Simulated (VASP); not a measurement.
# SmZn (Pm-3m) in VASP: single point with r2SCAN

Aim: the single point of SmZn with r2SCAN.

All numbers are computed with VASP 6.6.1; they aren't measurements. Logs are shortened: lines on timing, memory, paths and dates and some standing lists are left out, and cuts for length are marked.

## Step 1: The cell of the first run

Symmetry: Pm-3m, No. 221, cubic system. The conventional cell has a = 3.624 Å, b = 3.624 Å, c = 3.624 Å, α = 90.00°, β = 90.00°, γ = 90.00°. Within 4.1 Å of Sm (site symmetry m-3m) lie 8 Zn at 3.14 Å and 6 Sm at 3.62 Å. Within 4.1 Å of Zn (site symmetry m-3m) lie 8 Sm at 3.14 Å and 6 Zn at 3.62 Å.

## Step 2: Single point, r2SCAN, collinear spin, ferromagnetic start

File POSCAR:

```
SmZn
1.0
    3.6238068300      0.0000000000      0.0000000000
    0.0000000000      3.6238068300      0.0000000000
    0.0000000000      0.0000000000      3.6238068300
Sm Zn
1 1
Direct
    0.0000000000      0.0000000000      0.0000000000
    0.5000000000      0.5000000000      0.5000000000
```

File INCAR.step1:

```
SYSTEM = SmZn
ALGO = Normal
EDIFF = 1E-4
ENCUT = 520
GGA = PE
ISMEAR = -1
ISPIN = 2
LASPH = .TRUE.
LCHARG = .FALSE.
LMAXMIX = 6
LREAL = .FALSE.
LWAVE = .TRUE.
MAGMOM = 5 0
NBANDS = 25
NELM = 150
PREC = Accurate
SIGMA = 0.05
```

File INCAR.step2:

```
SYSTEM = SmZn
ALGO = Normal
EDIFF = 1E-7
ENCUT = 520
ISIF = 2
ISMEAR = -1
ISPIN = 2
ISTART = 1
LASPH = .TRUE.
LCHARG = .TRUE.
LELF = .TRUE.
LMAXMIX = 6
LMIXTAU = .TRUE.
LORBIT = 11
LREAL = .FALSE.
LVHAR = .TRUE.
LWAVE = .FALSE.
MAGMOM = 5 0
METAGGA = R2SCAN
NBANDS = 25
NELM = 150
PREC = Accurate
SIGMA = 0.05
```

File KPOINTS:

```
k-points
0
G
  11 11 11
  0 0 0
```

Potentials or basis: VASP PAW PBE potentials, release 64 (Sm, Zn).

Command:

```console
$ cat potpaw_PBE.64/Sm/POTCAR potpaw_PBE.64/Zn/POTCAR > POTCAR
$ cp INCAR.step1 INCAR
$ mpirun -np 1 vasp_std > vasp.out
$ cp INCAR.step2 INCAR
$ mpirun -np 1 vasp_std > vasp.out
```

OUTCAR:

```text
SYSTEM = SmZn
   EDIFF = 1E-7
   ENCUT = 520
   ISIF = 2
   ISMEAR = -1
   ISPIN = 2
   ISTART = 1
   LASPH = .TRUE.
   LORBIT = 11
   LREAL = .FALSE.
   METAGGA = R2SCAN
   NELM = 150
   PREC = Accurate

 ion  position               nearest neighbor table
   1  0.000  0.000  0.000-   2 3.14   2 3.14   2 3.14   2 3.14   2 3.14   2 3.14   2 3.14   2 3.14

   2  0.500  0.500  0.500-   1 3.14   1 3.14   1 3.14   1 3.14   1 3.14   1 3.14   1 3.14   1 3.14

  LATTYP: Found a simple cubic cell.
 ALAT       =     3.6238068300

  Lattice vectors:

 A1 = (   3.6238068300,   0.0000000000,   0.0000000000)
 A2 = (   0.0000000000,   3.6238068300,   0.0000000000)
 A3 = (   0.0000000000,   0.0000000000,   3.6238068300)

Analysis of symmetry for initial positions (statically):
=====================================================================
 Subroutine PRICEL returns:
 Original cell was already a primitive cell.

 Routine SETGRP: Setting up the symmetry group for a
 simple cubic supercell.

 Subroutine GETGRP returns: Found 48 space group operations
 (whereof 48 operations were pure point group operations)
 out of a pool of 48 trial point group operations.

The static configuration has the point symmetry O_h .

Analysis of symmetry for dynamics (positions and initial velocities):
=====================================================================
 Subroutine PRICEL returns:
 Original cell was already a primitive cell.

 Routine SETGRP: Setting up the symmetry group for a
 simple cubic supercell.

 Subroutine GETGRP returns: Found 48 space group operations
 (whereof 48 operations were pure point group operations)
 out of a pool of 48 trial point group operations.

The dynamic configuration has the point symmetry O_h .

Analysis of structural, dynamic, and magnetic symmetry:
=====================================================================
 Subroutine PRICEL returns:
 Original cell was already a primitive cell.

 Routine SETGRP: Setting up the symmetry group for a
 simple cubic supercell.

 Subroutine GETGRP returns: Found 48 space group operations
 (whereof 48 operations were pure point group operations)
 out of a pool of 48 trial point group operations.

The overall configuration has the point symmetry O_h .

 Subroutine INISYM returns: Found 48 space group operations
 (whereof 48 operations are pure point group operations),
 and found     1 'primitive' translations

----------------------------------------------------------------------------------------

                                     Primitive cell

  volume of cell :      47.5877

  direct lattice vectors                    reciprocal lattice vectors
     3.623806830  0.000000000  0.000000000     0.275952899  0.000000000  0.000000000
     0.000000000  3.623806830  0.000000000     0.000000000  0.275952899  0.000000000
     0.000000000  0.000000000  3.623806830     0.000000000  0.000000000  0.275952899

  length of vectors
     3.623806830  3.623806830  3.623806830     0.275952899  0.275952899  0.275952899

  position of ions in fractional coordinates (direct lattice)
     0.000000000  0.000000000  0.000000000
     0.500000000  0.500000000  0.500000000

  ion indices of the primitive-cell ions
   primitive index   ion index
                 1           1
                 2           2

----------------------------------------------------------------------------------------

 KPOINTS: k-points

Automatic generation of k-mesh.
 Grid dimensions read from file:
 generate k-points for:   11   11   11

 Generating k-lattice:

  Cartesian coordinates                     Fractional coordinates (reciprocal lattice)
     0.025086627  0.000000000  0.000000000     0.090909091  0.000000000  0.000000000
     0.000000000  0.025086627  0.000000000     0.000000000  0.090909091  0.000000000
     0.000000000  0.000000000  0.025086627     0.000000000  0.000000000  0.090909091

  Length of vectors
     0.025086627  0.025086627  0.025086627

  Shift w.r.t. Gamma in fractional coordinates (k-lattice)
     0.000000000  0.000000000  0.000000000

 Subroutine IBZKPT returns following result:
 ===========================================

 Found     56 irreducible k-points:

 Following reciprocal coordinates:
            Coordinates               Weight
  0.000000  0.000000  0.000000      1.000000
  0.090909  0.000000  0.000000      6.000000
  0.181818  0.000000  0.000000      6.000000
  0.272727  0.000000  0.000000      6.000000
  0.363636  0.000000  0.000000      6.000000
  0.454545  0.000000  0.000000      6.000000
[... 16 lines left out ...]
  0.181818  0.090909  0.090909     24.000000
  0.272727  0.090909  0.090909     24.000000
 [... further k-points ...]
   k-points           NKPTS =     56   k-points in BZ     NKDIM =     56   number of bands    NBANDS=     25
   number of dos      NEDOS =    301   number of ions     NIONS =      2
   total plane-waves  NPLWV =  21952
   dimension x,y,z NGX =    28 NGY =   28 NGZ =   28
   dimension x,y,z NGXF=    56 NGYF=   56 NGZF=   56
   ions per type =               1   1
   NGX,Y,Z   is equivalent  to a cutoff of  12.85, 12.85, 12.85 a.u.
   NGXF,Y,Z  is equivalent  to a cutoff of  25.69, 25.69, 25.69 a.u.
 SYSTEM =  SmZn
   PREC   = accura    normal or accurate (medium, high low for compatibility)
   ISTART =      1    job   : 0-new  1-cont  2-samecut
   ICHARG =      0    charge: 1-file 2-atom 10-const
   ISPIN  =      2    spin polarized calculation?
   LNONCOLLINEAR =      F non collinear calculations
   LSORBIT =      F    spin-orbit coupling
   LASPH  =      T    aspherical Exc in radial PAW
   ENCUT  =  520.0 eV  38.22 Ry    6.18 a.u.   6.74  6.74  6.74*2*pi/ulx,y,z
   NELM   =    150;   NELMIN=  2; NELMDL=  0     # of ELM steps
   EDIFF  = 0.1E-06   stopping-criterion for ELM
   LREAL  =      F    real-space projection
   EDIFFG = 0.1E-05   stopping-criterion for IOM
   NSW    =      0    number of steps for IOM
   IBRION =     -1    ionic relax: 0-MD 1-quasi-New 2-CG
   NFREE  =      0    steps in history (QN), initial steepest desc. (CG)
   ISIF   =      2    stress and relaxation
   ISYM   =      2    0-nonsym 1-usesym 2-fastsym
   POTIM  = 0.5000    time-step for ionic-motion
   TEBEG  =    0.0;   TEEND  =   0.0 temperature during run
   PSTRESS=    0.0 pullay stress
   NELECT =      28.0000    total number of electrons
   NUPDOWN=      -1.0000    fix difference up-down
   EMIN   =  10.00;   EMAX   =-10.00  energy-range for DOS
   EFERMI =   0.00;   METHOD = LEGACY
   ISMEAR =    -1;   SIGMA  =   0.05  broadening in eV -4-tet -1-fermi 0-gaus
   EFERMI_NEDOS =   21; number of points for ismear=-14 and -15
   IALGO  =     38    algorithm
   IMIX   =      4    mixing-type and parameters
     AMIX     =   0.40;   BMIX     =  1.00
     AMIX_MAG =   1.60;   BMIX_MAG =  1.00
  volume/ion in A,a.u.               =      23.79       160.57
  Fermi-wavevector in a.u.,A,eV,Ry     =   1.371816  2.592356 25.604513  1.881879
  Thomas-Fermi vector in A             =   2.497479
   LORBIT       =     11    0 simple, 1 ext, 2 COOP (PROOUT), +10 PAW based schemes
   METAGGA = R2SCAN    functional components
   LHFCALC =     F    Hartree Fock is set to
   AEXX    =    0.0000 exact exchange contribution
   IVDW    =     0    specifies the selected vdW correction
   LEPSILON=     F    determine dielectric tensor
   LRPA    =     F    only Hartree local field effects (RPA)
 spin polarized calculation
  energy-cutoff  :      520.00
  volume of cell :       47.59
 maximum number of plane-waves:      1309
 NGX is ok and might be reduce to    28
   NGX = 13   NGY = 13   NGZ = 13

 number of electron      27.9999966 magnetization       5.9068344

 Free energy of the ion-electron system (eV)
  ---------------------------------------------------
  ext. energy  EPLUGINS =         0.00000000
  ---------------------------------------------------
  free energy    TOTEN  =       -46.13972294 eV

  energy without entropy =      -46.07196198  energy(sigma->0) =      -46.10584246

 E-fermi :   3.0775     XC(G=0): -11.2600

 val. band max:        3.0767795752   @ k =   0.3636   0.3636   0.1818
 cond. band min:       3.0777787641   @ k =   0.2727   0.1818   0.0909
 fundamental gap:      0.0009991889
 Fermi energy:         3.0774935186

 spin component 1

 k-point     1 :       0.0000    0.0000    0.0000
  band No.  band energies     occupation
      1     -38.5839      1.00000
      2     -17.3442      1.00000
      3     -17.3440      1.00000
      4     -17.3440      1.00000
      5      -4.4345      1.00000
      6      -4.4345      1.00000
[... 17 lines left out ...]
     24       8.3381      0.00000
     25       8.3381      0.00000

 k-point     2 :       0.0909    0.0000    0.0000
  band No.  band energies     occupation
      1     -38.5810      1.00000
      2     -17.3929      1.00000
      3     -17.3401      1.00000
      4     -17.3399      1.00000
      5      -4.4298      1.00000
      6      -4.4175      1.00000
[... 17 lines left out ...]
     24       9.4031      0.00000
     25       9.4032      0.00000

 k-point     3 :       0.1818    0.0000    0.0000
  band No.  band energies     occupation
      1     -38.5734      1.00000
      2     -17.5212      1.00000
      3     -17.3291      1.00000
      4     -17.3290      1.00000
      5      -4.4174      1.00000
      6      -4.3731      1.00000
[... 552 lines left out ...]
 k-point    23 :       0.1818    0.0909    0.0909
  band No.  band energies     occupation
      1     -38.5677      1.00000
      2     -17.5112      1.00000
      3     -17.3752      1.00000
      4     -17.3679      1.00000
      5      -4.3930      1.00000
      6      -4.3594      1.00000
[... 17 lines left out ...]
     24      10.3796      0.00000
     25      10.5256      0.00000

 k-point    24 :       0.2727    0.0909    0.0909
  band No.  band energies     occupation
      1     -38.5577      1.00000
      2     -17.6710      1.00000
      3     -17.3592      1.00000
      4     -17.3528      1.00000
      5      -4.3800      1.00000
      6      -4.3053      1.00000
[... 17 lines left out ...]
     24      11.0284      0.00000
     25      11.6239      0.00000

 [... further k-points ...]

 spin component 2

 k-point     1 :       0.0000    0.0000    0.0000
  band No.  band energies     occupation
      1     -35.5901      1.00000
      2     -15.1918      1.00000
      3     -15.1918      1.00000
      4     -15.1918      1.00000
      5      -4.3952      1.00000
      6      -4.3952      1.00000
[... 17 lines left out ...]
     24       9.5455      0.00000
     25       9.5456      0.00000

 k-point     2 :       0.0909    0.0000    0.0000
  band No.  band energies     occupation
      1     -35.5865      1.00000
      2     -15.2520      1.00000
      3     -15.1867      1.00000
      4     -15.1867      1.00000
      5      -4.3913      1.00000
      6      -4.3785      1.00000
[... 17 lines left out ...]
     24      10.4547      0.00000
     25      10.4548      0.00000

 k-point     3 :       0.1818    0.0000    0.0000
  band No.  band energies     occupation
      1     -35.5767      1.00000
      2     -15.4093      1.00000
      3     -15.1731      1.00000
      4     -15.1731      1.00000
      5      -4.3810      1.00000
      6      -4.3345      1.00000
[... 552 lines left out ...]
 k-point    23 :       0.1818    0.0909    0.0909
  band No.  band energies     occupation
      1     -35.5696      1.00000
      2     -15.3968      1.00000
      3     -15.2300      1.00000
      4     -15.2192      1.00000
      5      -4.3573      1.00000
      6      -4.3226      1.00000
[... 17 lines left out ...]
     24      11.4427      0.00000
     25      11.4951      0.00000

 k-point    24 :       0.2727    0.0909    0.0909
  band No.  band energies     occupation
      1     -35.5569      1.00000
      2     -15.5898      1.00000
      3     -15.2095      1.00000
      4     -15.2004      1.00000
      5      -4.3469      1.00000
      6      -4.2693      1.00000
[... 17 lines left out ...]
     24      12.0138      0.00000
     25      12.5458      0.00000

 [... further k-points ...]

------------------------ aborting loop because EDIFF is reached ----------------------------------------

  FORCE on cell =-STRESS in cart. coord.  units (eV):
  Direction    XX          YY          ZZ          XY          YZ          ZX
  --------------------------------------------------------------------------------------
  -------------------------------------------------------------------------------------
  Total        0.6715973      0.6715973      0.6715973      0.0000000      0.0000000      0.0000000
  in kB       22.6112420     22.6112420     22.6112420      0.0000000      0.0000000      0.0000000
  external PRESSURE =      22.6112420 kB  Pullay stress =       0.0000000 kB

 VOLUME and BASIS-vectors are now :
 -----------------------------------------------------------------------------
  energy-cutoff  :      520.00
  volume of cell :       47.59
      direct lattice vectors                 reciprocal lattice vectors
     3.623806830  0.000000000  0.000000000     0.275952899  0.000000000  0.000000000
     0.000000000  3.623806830  0.000000000     0.000000000  0.275952899  0.000000000
     0.000000000  0.000000000  3.623806830     0.000000000  0.000000000  0.275952899

 POSITION                                       TOTAL-FORCE (eV/Angst)
 -----------------------------------------------------------------------------------
      0.00000      0.00000      0.00000         0.000000      0.000000      0.000000
      1.81190      1.81190      1.81190         0.000000      0.000000      0.000000
 -----------------------------------------------------------------------------------
    total drift:                                0.000000      0.000000      0.000000

  FREE ENERGIE OF THE ION-ELECTRON SYSTEM (eV)
  ---------------------------------------------------
  free  energy   TOTEN  =       -46.1397229384 eV

  energy  without entropy=      -46.0719619770  energy(sigma->0) =      -46.10584246

 total charge

# of ion       s       p       d       f       tot
--------------------------------------------------
    1        2.068   5.684   0.449   5.452  13.653
    2        0.712   0.395   9.695   0.000  10.803
--------------------------------------------------
tot          2.780   6.079  10.145   5.452  24.455

 magnetization (x)

# of ion       s       p       d       f       tot
--------------------------------------------------
    1       -0.024  -0.143   0.114   5.425   5.373
    2       -0.027   0.022   0.010   0.000   0.006
--------------------------------------------------
tot         -0.051  -0.120   0.124   5.425   5.378
```

It took 4.2 min on 1 thread of Intel Xeon 6975P-C (Granite Rapids), shared host; peak memory 0.27 GiB.

What came out:

```
Free energy                                           : -46.1397 eV
Pressure                                              : 2.3 GPa
Net moment                                            : 5.91 μB per cell
Site moments                                          : Sm +5.37; Zn +0.01 μB
Valence electrons inside the program's atomic spheres : Sm 13.65; Zn 10.80
```

Caveat: the magnetic or orbital state may not be the lowest; the PAW data sets were made with another functional, which shifts forces and pressure a little; spin-orbit coupling is left out, which moves the levels of the heavy elements; semilocal functionals describe open f shells poorly, which spoils levels, moments and volumes.
